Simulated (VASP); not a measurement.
**VASP 6.6.1 run: H3BrO**

INCAR

```
NSW = 0
LASPH = .TRUE.
NELM = 80
SIGMA = 0.5
ISMEAR = -5
ENCUT = 520
LREAL = .FALSE.
LWAVE = .FALSE.
EDIFF = 1E-7
LCHARG = .FALSE.
NBANDS = 16
GGA = PE
ISIF = 2
PREC = Accurate
IBRION = -1
```

KPOINTS

```
KPOINTS created by Atomic Simulation Environment
0
Gamma
6 6 6
0 0 0
```

POSCAR

```
H  Br O
 1.0000000000000000
     3.3605617050999999   -2.5217953717000001    0.1448882263000000
     3.3605617050999999    2.5217953717000001    0.1448882263000000
    -1.4812592231999999    0.0000000000000000    3.8354469856000000
 H   Br  O
   3   1   1
Cartesian
  1.5935185802734526  0.0000000000000000  1.4499232346708475
  2.1999418454774720 -0.8289899320350033  2.7479597190133074
  2.1999418454774715  0.8289899320350033  2.7479597190133074
 -1.3868711572123753 -0.0000000000000000  3.8034262061033761
  2.3022381689495424 -0.0000000000000001  2.1724554150536264
```

The recommended PBE PAW datasets give the neutral cell 16 valence electrons.

Command

```
mpirun -np 1 vasp_std
```

OSZICAR

```
N       E                     dE             d eps       ncg     rms          rms(c)
DAV:   1     0.630130066869E+02    0.63013E+02   -0.69322E+03  2176   0.844E+02
DAV:   2    -0.165985925732E+02   -0.79612E+02   -0.73794E+02  3056   0.181E+02
DAV:   3    -0.216075051298E+02   -0.50089E+01   -0.49925E+01  2640   0.447E+01
DAV:   4    -0.216415041664E+02   -0.33999E-01   -0.33997E-01  2928   0.437E+00
DAV:   5    -0.216417503469E+02   -0.24618E-03   -0.24618E-03  2744   0.349E-01    0.697E+00
DAV:   6    -0.206588751714E+02    0.98288E+00   -0.23320E+00  2336   0.123E+01    0.294E+00
DAV:   7    -0.206492986738E+02    0.95765E-02   -0.13380E-01  2584   0.260E+00    0.184E+00
DAV:   8    -0.206603066007E+02   -0.11008E-01   -0.28726E-02  2688   0.118E+00    0.350E-01
DAV:   9    -0.206617234256E+02   -0.14168E-02   -0.14151E-03  2896   0.349E-01    0.993E-02
DAV:  10    -0.206621156057E+02   -0.39218E-03   -0.43886E-04  2528   0.159E-01    0.401E-02
DAV:  11    -0.206621534497E+02   -0.37844E-04   -0.32133E-05  2832   0.462E-02    0.159E-02
DAV:  12    -0.206621700920E+02   -0.16642E-04   -0.21339E-05  2448   0.342E-02    0.378E-03
DAV:  13    -0.206621704316E+02   -0.33960E-06   -0.95818E-07  3016   0.853E-03    0.201E-03
DAV:  14    -0.206621704837E+02   -0.52117E-07   -0.12658E-07  1936   0.269E-03
   1 F= -.20662170E+02 E0= -.20662170E+02  d E =0.000000E+00
```

From OUTCAR

```
k-points           NKPTS =     68   k-points in BZ     NKDIM =     68   number of bands    NBANDS=     16

   NELECT =      16.0000    total number of electrons

   dimension x,y,z NGX =    32 NGY =   32 NGZ =   32
   dimension x,y,z NGXF=    64 NGYF=   64 NGZF=   64

  energy-cutoff  :      520.00
  volume of cell :       66.09
      direct lattice vectors                 reciprocal lattice vectors
     3.360561705 -2.521795372  0.144888226     0.146347836 -0.198271440  0.056519900
     3.360561705  2.521795372  0.144888226     0.146347836  0.198271440  0.056519900
    -1.481259223  0.000000000  3.835446986    -0.011056901  0.000000000  0.256455602

 k-points in reciprocal lattice and weights: KPOINTS created by Atomic Simulation Env
   0.00000000  0.00000000  0.00000000       0.005
   0.16666667 -0.00000000 -0.00000000       0.019
   0.33333333 -0.00000000  0.00000000       0.019
   0.50000000 -0.00000000 -0.00000000       0.009
   0.16666667  0.16666667 -0.00000000       0.009
   0.33333333  0.16666667  0.00000000       0.019
   0.50000000  0.16666667 -0.00000000       0.019
  -0.33333333  0.16666667  0.00000000       0.019
   ...

 E-fermi :  -1.2165

 k-point     1 :       0.0000    0.0000    0.0000
  band No.  band energies     occupation
      1     -23.1742      2.00000
      2     -14.1162      2.00000
      3     -10.1719      2.00000
      4     -10.1629      2.00000
      5      -5.3321      2.00000
      6      -1.8473      2.00000
      7      -1.8304      2.00000
      8      -1.2897      2.00000
      9       3.0870      0.00000
     10       6.8952      0.00000
     11       6.8993      0.00000
     12       8.1514      0.00000
     13       8.2245      0.00000
     14      10.9628      0.00000
     15      11.6372      0.00000
     16      12.6258      0.00000

 k-point     2 :       0.1667   -0.0000   -0.0000
  band No.  band energies     occupation
      1     -23.1680      2.00000
      2     -14.1525      2.00000
      3     -10.1598      2.00000
      4     -10.0826      2.00000
      5      -5.3575      2.00000
      6      -2.2187      2.00000
      7      -1.8630      2.00000
      8      -1.3678      2.00000
      9       3.7290      0.00000
     10       7.0032      0.00000
     11       7.0647      0.00000
     12       8.2857      0.00000
     13       8.3736      0.00000
     14      10.3239      0.00000
     15      11.5927      0.00000
     16      12.1991      0.00000

 k-point     3 :       0.3333   -0.0000    0.0000
  band No.  band energies     occupation
      1     -23.1555      2.00000
      2     -14.2230      2.00000
      3     -10.1493      2.00000
      4      -9.9024      2.00000
      5      -5.4115      2.00000
      6      -2.8792      2.00000
      7      -1.9198      2.00000
      8      -1.4399      2.00000
      9       4.9641      0.00000
     10       7.1949      0.00000
     11       7.4284      0.00000
     12       8.3336      0.00000
     13       8.6962      0.00000
     14       9.6675      0.00000
     15      11.0845      0.00000
     16      12.0510      0.00000

 ...

  Total        0.5368137      0.9234672      0.8423888      0.0000000      0.0000000      0.0167613
  in kB       13.0135166     22.3868267     20.4213129      0.0000000      0.0000000      0.4063308
  external PRESSURE =      18.6072187 kB  Pullay stress =       0.0000000 kB

 POSITION                                       TOTAL-FORCE (eV/Angst)
 -----------------------------------------------------------------------------------
      1.59352      0.00000      1.44992        -0.299241      0.000000     -0.348610
      2.19994     -0.82899      2.74796        -0.015795     -0.378613      0.250111
      2.19994      0.82899      2.74796        -0.015795      0.378613      0.250111
     -1.38687      0.00000      3.80343         0.041818      0.000000     -0.019188
      2.30224      0.00000      2.17246         0.289013      0.000000     -0.132424
 -----------------------------------------------------------------------------------
    total drift:                                0.000258     -0.000000     -0.000002

  FREE ENERGIE OF THE ION-ELECTRON SYSTEM (eV)
  ---------------------------------------------------
  free  energy   TOTEN  =       -20.6621704837 eV

  energy  without entropy=      -20.6621704837  energy(sigma->0) =      -20.66217048
```

It converged. Results: gap between bands v and c on the k mesh 4.38 eV; least direct gap on the k mesh 4.38 eV; pressure 1.9 GPa; largest force 0.46 eV/Å. Band v is the last that the valence electrons fill when counted band by band, and c is the next.

On sound settings PBE gives a gap of 4.38 eV on its mesh and a pressure of 1.9 GPa for the intended cell.

The run took about 42 s on one core of a shared host (Intel Xeon Platinum 8488C) and held 0.22 GiB at most.
